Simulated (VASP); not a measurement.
# NaVS2 (R-3m) in VASP: notebook

Runs on NaVS2. Level: r2SCAN. Tasks: single point.

All numbers are computed with VASP 6.6.1; they aren't measurements. Logs are shortened: lines on timing, memory, paths and dates and some standing lists are left out, and cuts for length are marked.

## Step 1: Starting point

Symmetry: R-3m, No. 166, trigonal system. The conventional cell has a = 3.599 Å, b = 3.599 Å, c = 19.383 Å, α = 90.00°, β = 90.00°, γ = 120.00°. Na (site symmetry -3m) has 6 S at 2.81 Å as nearest neighbours. V (site symmetry -3m) is surrounded by 6 S at 2.47 Å. Around S (site symmetry 3m) lie 3 V at 2.47 Å and 3 Na at 2.81 Å.

The cell comes from a database or a generator and needn't be the stable form of this composition.

## Step 2: Single point, r2SCAN, collinear spin, typed start

The input, POSCAR:

```
NaVS2
1.0
    1.7993010100     -3.1164807680      0.0000000000
   -3.5986020200      0.0000000000      0.0000000000
    0.0000000000     -0.0000000010    -19.3831640940
Na V S
3 3 6
Direct
    0.6666666670      0.3333333330      0.1666666670
    0.3333333330      0.6666666670      0.8333333330
    0.0000000000      0.0000000000      0.5000000000
    0.6666666670      0.3333333330      0.6666666670
    0.3333333330      0.6666666670      0.3333333330
    0.0000000000      0.0000000000      0.0000000000
    0.6666666670      0.3333333330      0.4022877970
    0.3333333330      0.6666666670      0.0689544630
    0.0000000000      0.0000000000      0.7356211300
    0.6666666670      0.3333333330      0.9310455370
    0.3333333330      0.6666666670      0.5977122030
    0.0000000000      0.0000000000      0.2643788700
```

The input, INCAR.step1:

```
  PREC = Accurate
  ENCUT = 520
  ISMEAR = -1
  SIGMA = 0.05
  LREAL = F
  LASPH = T
  NELM = 150
  ISPIN = 2
  MAGMOM = 0 0 0 2 2 2 0 0 0 0 0 0
  LMAXMIX = 4
  NBANDS = 64
  GGA = PE
  ALGO = Normal
  EDIFF = 1E-4
  LWAVE = T
  LCHARG = F
  KPAR = 4
```

The input, INCAR.step2:

```
  PREC = Accurate
  ENCUT = 520
  EDIFF = 1E-6
  ISMEAR = -1
  SIGMA = 0.05
  LREAL = F
  LASPH = T
  NELM = 150
  ALGO = Normal
  ISIF = 2
  LWAVE = F
  LCHARG = F
  ISPIN = 2
  MAGMOM = 0 0 0 2 2 2 0 0 0 0 0 0
  LORBIT = 11
  LMAXMIX = 4
  METAGGA = R2SCAN
  LMIXTAU = T
  NBANDS = 64
  ISTART = 1
  KPAR = 4
```

The input, KPOINTS:

```
Automatic mesh
0
Gamma
  8 8 2
```

Potentials or basis: VASP PAW PBE potentials, release 64 (Na_pv, V_sv, S).

Run with:

```
> cat potpaw_PBE.64/Na_pv/POTCAR potpaw_PBE.64/V_sv/POTCAR potpaw_PBE.64/S/POTCAR > POTCAR
> cp INCAR.step1 INCAR
> mpirun -np 4 vasp_std > vasp.out
> cp INCAR.step2 INCAR
> mpirun -np 4 vasp_std > vasp.out
```

OUTCAR:

```text
PREC = Accurate
   ENCUT = 520
   EDIFF = 1E-6
   ISMEAR = -1
   LREAL = F
   LASPH = T
   NELM = 150
   ISIF = 2
   ISPIN = 2
   LORBIT = 11
   METAGGA = R2SCAN
   ISTART = 1

 ion  position               nearest neighbor table
   1  0.667  0.333  0.167-
   2  0.333  0.667  0.833-
   3  0.000  0.000  0.500-
   4  0.667  0.333  0.667-   9 2.47   9 2.47   9 2.47  11 2.47  11 2.47  11 2.47
   5  0.333  0.667  0.333-  12 2.47  12 2.47  12 2.47   7 2.47   7 2.47   7 2.47
   6  0.000  0.000  0.000-   8 2.47  10 2.47   8 2.47  10 2.47  10 2.47   8 2.47
   7  0.667  0.333  0.402-   5 2.47   5 2.47   5 2.47
   8  0.333  0.667  0.069-   6 2.47   6 2.47   6 2.47
   9  0.000  0.000  0.736-   4 2.47   4 2.47   4 2.47
  10  0.667  0.333  0.931-   6 2.47   6 2.47   6 2.47
  11  0.333  0.667  0.598-   4 2.47   4 2.47   4 2.47
  12  0.000  0.000  0.264-   5 2.47   5 2.47   5 2.47

  LATTYP: Found a hexagonal cell.
 ALAT       =     3.5986020205
 C/A-ratio  =     5.3863038990

  Lattice vectors:

 A1 = (   1.7993010100,  -3.1164807680,   0.0000000000)
 A2 = (  -3.5986020200,   0.0000000000,   0.0000000000)
 A3 = (   0.0000000000,  -0.0000000010, -19.3831640940)

Analysis of symmetry for initial positions (statically):
=====================================================================
 Subroutine PRICEL returns following result:

  LATTYP: Found a trigonal (rhomboedric) cell.
 ALAT       =     6.7868898249
 COS(alpha) =     0.8594288978
[... 12 lines left out ...]
 Subroutine GETGRP returns: Found 12 space group operations
 (whereof 12 operations were pure point group operations)
 out of a pool of 24 trial point group operations.

The static configuration has the point symmetry D_3d.

Analysis of symmetry for dynamics (positions and initial velocities):
=====================================================================
 Subroutine PRICEL returns following result:

  LATTYP: Found a trigonal (rhomboedric) cell.
 ALAT       =     6.7868898249
 COS(alpha) =     0.8594288978
[... 12 lines left out ...]
 Subroutine GETGRP returns: Found 12 space group operations
 (whereof 12 operations were pure point group operations)
 out of a pool of 24 trial point group operations.

The dynamic configuration has the point symmetry D_3d.

Analysis of structural, dynamic, and magnetic symmetry:
=====================================================================
 Subroutine PRICEL returns following result:

  LATTYP: Found a trigonal (rhomboedric) cell.
 ALAT       =     6.7868898249
 COS(alpha) =     0.8594288978
[... 174 lines left out ...]
  band No.  band energies     occupation
      1     -62.9471      1.00000
      2     -62.9471      1.00000
      3     -62.9471      1.00000
      4     -35.7611      1.00000
      5     -35.7611      1.00000
      6     -35.7610      1.00000
[... 1249 lines left out ...]
     59       7.3213      0.00000
     60       7.3213      0.00000
 Fermi energy:         4.9144408978

 spin component 2

 k-point     1 :       0.0000    0.0000    0.0000
  band No.  band energies     occupation
      1     -60.6374      1.00000
      2     -60.6373      1.00000
      3     -60.6372      1.00000
      4     -33.8785      1.00000
      5     -33.8785      1.00000
      6     -33.8785      1.00000
[... 1249 lines left out ...]
     59       8.3294      0.00000
     60       8.3297      0.00000
 [bands above 60 left out]

------------------------ aborting loop because EDIFF is reached ----------------------------------------

  FORCE on cell =-STRESS in cart. coord.  units (eV):
  Direction    XX          YY          ZZ          XY          YZ          ZX
  --------------------------------------------------------------------------------------
  -------------------------------------------------------------------------------------
  Total       -0.1643071     -0.1643071     -0.3077196      0.0000000     -0.0000000      0.0000000
  in kB       -1.2109997     -1.2109997     -2.2679990      0.0000000     -0.0000000      0.0000000
  external PRESSURE =      -1.5633328 kB  Pullay stress =       0.0000000 kB

 VOLUME and BASIS-vectors are now :
 -----------------------------------------------------------------------------
  energy-cutoff  :      520.00
  volume of cell :      217.38
      direct lattice vectors                 reciprocal lattice vectors
     1.799301010 -3.116480768  0.000000000     0.000000000 -0.320874754  0.000000000
    -3.598602020  0.000000000  0.000000000    -0.277885689 -0.160437377  0.000000000
     0.000000000 -0.000000001-19.383164094     0.000000000  0.000000000 -0.051591164

 POSITION                                       TOTAL-FORCE (eV/Angst)
 -----------------------------------------------------------------------------------
      0.00000     -2.07765     -3.23053        -0.000000     -0.000000     -0.000000
     -1.79930     -1.03883    -16.15264         0.000000      0.000000     -0.000000
      0.00000     -0.00000     -9.69158         0.000000     -0.000000     -0.000000
      0.00000     -2.07765    -12.92211        -0.000000     -0.000000     -0.000000
     -1.79930     -1.03883     -6.46105        -0.000000      0.000000     -0.000000
      0.00000      0.00000      0.00000        -0.000000      0.000000     -0.000000
      0.00000     -2.07765     -7.79761        -0.000000      0.000000      0.001992
     -1.79930     -1.03883     -1.33656        -0.000000      0.000000      0.001992
      0.00000     -0.00000    -14.25867         0.000000      0.000000      0.001992
      0.00000     -2.07765    -18.04661         0.000000     -0.000000     -0.001992
     -1.79930     -1.03883    -11.58555         0.000000     -0.000000     -0.001992
      0.00000     -0.00000     -5.12450         0.000000     -0.000000     -0.001992
 -----------------------------------------------------------------------------------
    total drift:                                0.000000     -0.000000     -0.000000

  FREE ENERGIE OF THE ION-ELECTRON SYSTEM (eV)
  ---------------------------------------------------
  free  energy   TOTEN  =      -117.0460069782 eV

  energy  without entropy=     -117.0358357184  energy(sigma->0) =     -117.04092135

 total charge

# of ion       s       p       d       tot
------------------------------------------
    1        0.048   5.988   0.000   6.037
    2        0.048   5.988   0.000   6.037
    3        0.048   5.988   0.000   6.037
    4        2.200   6.172   2.899  11.272
    5        2.200   6.172   2.899  11.272
    6        2.200   6.172   2.899  11.272
    7        1.313   2.486   0.000   3.799
    8        1.313   2.486   0.000   3.799
    9        1.313   2.486   0.000   3.799
   10        1.313   2.486   0.000   3.799
   11        1.313   2.486   0.000   3.799
   12        1.313   2.486   0.000   3.799
--------------------------------------------------
tot         14.621  51.398   8.698  74.717

 magnetization (x)

# of ion       s       p       d       tot
------------------------------------------
    1        0.001  -0.001   0.000  -0.001
    2        0.001  -0.001   0.000  -0.001
    3        0.001  -0.001   0.000  -0.001
    4        0.027   0.020   1.846   1.893
    5        0.027   0.020   1.846   1.893
    6        0.027   0.020   1.846   1.893
    7       -0.002  -0.039   0.000  -0.041
    8       -0.002  -0.039   0.000  -0.041
    9       -0.002  -0.039   0.000  -0.041
   10       -0.002  -0.039   0.000  -0.041
   11       -0.002  -0.039   0.000  -0.041
   12       -0.002  -0.039   0.000  -0.041
--------------------------------------------------
tot          0.070  -0.175   5.537   5.432
```

It took 8.6 min on 4 MPI ranks of AMD EPYC 9R45 (Zen 5), shared host; peak memory 0.71 GiB.

What came out:

```
Free energy                                           : -117.0460 eV
Pressure                                              : -0.2 GPa
Band gap on the k mesh                                : 0.28 eV
Net moment                                            : 6.00 μB per cell
Site moments                                          : Na -0.00; V +1.89; S -0.04 μB
Valence electrons inside the program's atomic spheres : Na 6.04; V 11.27; S 3.80
```

Levels at points of the mesh, in eV from the valence-band top:
Spin up:
```
           k point  band 48  band 49  band 50  band 51  band 52  band 53  band 54  band 55
(0.00, 0.00, 0.00)    -0.72    -0.72    -0.65    -0.65     0.35     0.58     0.58     2.89
(0.50, 0.00, 0.00)    -0.86    -0.19    -0.19    -0.19     0.51     0.52     0.52     2.58
(0.00, 0.00, 0.50)    -0.68    -0.68    -0.68    -0.68     0.46     0.46     0.62     2.91
(0.50, 0.00, 0.50)    -0.83    -0.20    -0.19    -0.19     0.52     0.52     0.52     2.56
```
Spin down:
```csv
k point,band 41,band 42,band 43,band 44,band 45,band 46,band 47,band 48,band 49,band 50
"(0.00, 0.00, 0.00)",-0.74,-0.74,-0.74,-0.68,-0.68,1.69,1.92,1.92,2.07,2.07
"(0.50, 0.00, 0.00)",-2.58,-2.35,-2.18,-2.14,-2.14,1.08,1.27,1.27,2.76,2.78
"(0.00, 0.00, 0.50)",-0.76,-0.70,-0.70,-0.70,-0.70,1.79,1.79,1.97,2.07,2.07
"(0.50, 0.00, 0.50)",-2.42,-2.42,-2.17,-2.17,-2.13,1.14,1.14,1.32,2.76,2.76
```

Caveat: the PAW data sets were made with another functional, which shifts forces and pressure a little.

## Step 3: Single point, r2SCAN, collinear spin, typed start

POSCAR is that of step 2.

The input, INCAR.step1:

```
SYSTEM = NaVS2
PREC     = Accurate       ! precision mode
ENCUT    = 520            ! plane-wave cutoff, eV
ISMEAR   = -1             ! smearing method
SIGMA    = 0.05           ! smearing width, eV
LREAL    = .False.        ! projectors in reciprocal space
LASPH    = .True.         ! aspherical terms in the spheres
NELM     = 150            ! most SCF steps
ISPIN    = 2              ! spin polarisation
MAGMOM   = 0 0 0 2 2 -2 0 0 0 0 0 0 ! initial moments
LMAXMIX  = 4              ! l up to which the mixer works
NBANDS   = 64             ! bands
GGA      = PE             ! functional
ALGO     = Normal         ! electronic algorithm
EDIFF    = 1E-4           ! SCF threshold, eV
LWAVE    = .True.         ! write WAVECAR
LCHARG   = .False.        ! write CHGCAR
KPAR     = 4
```

The input, INCAR.step2:

```
SYSTEM = NaVS2
PREC     = Accurate       ! precision mode
ENCUT    = 520            ! plane-wave cutoff, eV
EDIFF    = 1E-6           ! SCF threshold, eV
ISMEAR   = -1             ! smearing method
SIGMA    = 0.05           ! smearing width, eV
LREAL    = .False.        ! projectors in reciprocal space
LASPH    = .True.         ! aspherical terms in the spheres
NELM     = 150            ! most SCF steps
ALGO     = Normal         ! electronic algorithm
ISIF     = 2              ! what is computed and relaxed
LWAVE    = .False.        ! write WAVECAR
LCHARG   = .False.        ! write CHGCAR
ISPIN    = 2              ! spin polarisation
MAGMOM   = 0 0 0 2 2 -2 0 0 0 0 0 0 ! initial moments
LORBIT   = 11             ! projections on sites
LMAXMIX  = 4              ! l up to which the mixer works
METAGGA  = R2SCAN         ! meta-GGA
LMIXTAU  = .True.       
NBANDS   = 64             ! bands
ISTART   = 1            
KPAR     = 4
```

The input, KPOINTS:

```
Automatic mesh
0
Gamma
  8 8 2
  0 0 0
```

Potentials or basis: VASP PAW PBE potentials, release 64 (Na_pv, V_sv, S).

Run with:

```
> cat potpaw_PBE.64/Na_pv/POTCAR potpaw_PBE.64/V_sv/POTCAR potpaw_PBE.64/S/POTCAR > POTCAR
> cp INCAR.step1 INCAR
> mpirun -np 4 vasp_std > vasp.out
> cp INCAR.step2 INCAR
> mpirun -np 4 vasp_std > vasp.out
```

Run time: 10 min. Hardware: 4 MPI ranks of Intel Xeon 6975P-C (Granite Rapids), shared host; peak memory 0.72 GiB.

It converged, with:

```
Free energy                                           : -117.0463 eV
Pressure                                              : -0.2 GPa
Largest force                                         : 0.018 eV/Å
Band gap on the k mesh                                : 0.31 eV
Net moment                                            : 2.00 μB per cell
Site moments                                          : Na -0.00; V +1.89, -1.89; S -0.04, +0.04 μB
Valence electrons inside the program's atomic spheres : Na 6.04; V 11.27; S 3.80
```

Forces on the atoms (eV/Å):
```
Na   0.000  0.000 -0.018
Na   0.000  0.000  0.018
Na   0.000  0.000  0.000
V    0.000  0.000 -0.003
V    0.000  0.000  0.003
V    0.000  0.000  0.000
S    0.000  0.000  0.000
S    0.000  0.000  0.002
S    0.000  0.000  0.003
S    0.000  0.000 -0.002
S    0.000  0.000  0.000
S    0.000  0.000 -0.003
```

Stress tensor (GPa, compression positive):
```
-0.12  0.00  0.00
 0.00 -0.12  0.00
 0.00  0.00 -0.23
```

Levels at points of the mesh, in eV from the valence-band top:
Spin up:
```tsv
k point	band 46	band 47	band 48	band 49	band 50	band 51	band 52	band 53
(0.00, 0.00, 0.00)	-0.69	-0.69	-0.63	-0.63	0.45	0.61	1.88	2.10
(0.50, 0.00, 0.00)	-0.93	-0.83	-0.17	-0.17	0.54	0.55	1.23	2.61
(0.00, 0.00, 0.50)	-0.66	-0.66	-0.65	-0.65	0.49	0.59	1.88	2.10
(0.50, 0.00, 0.50)	-0.92	-0.84	-0.17	-0.17	0.54	0.55	1.23	2.61
```
Spin down:
```
           k point  band 44  band 45  band 46  band 47  band 48  band 49  band 50  band 51
(0.00, 0.00, 0.00)    -0.70    -0.70    -0.64    -0.64     0.53     1.80     1.95     2.09
(0.50, 0.00, 0.00)    -2.13    -2.11    -0.88    -0.17     0.55     1.17     1.29     2.64
(0.00, 0.00, 0.50)    -0.67    -0.67    -0.65    -0.65     0.54     1.82     1.94     2.09
(0.50, 0.00, 0.50)    -2.14    -2.11    -0.88    -0.17     0.55     1.17     1.29     2.64
```

Caveat: the PAW data sets were made with another functional, which shifts forces and pressure a little. A k mesh can miss the band edges.
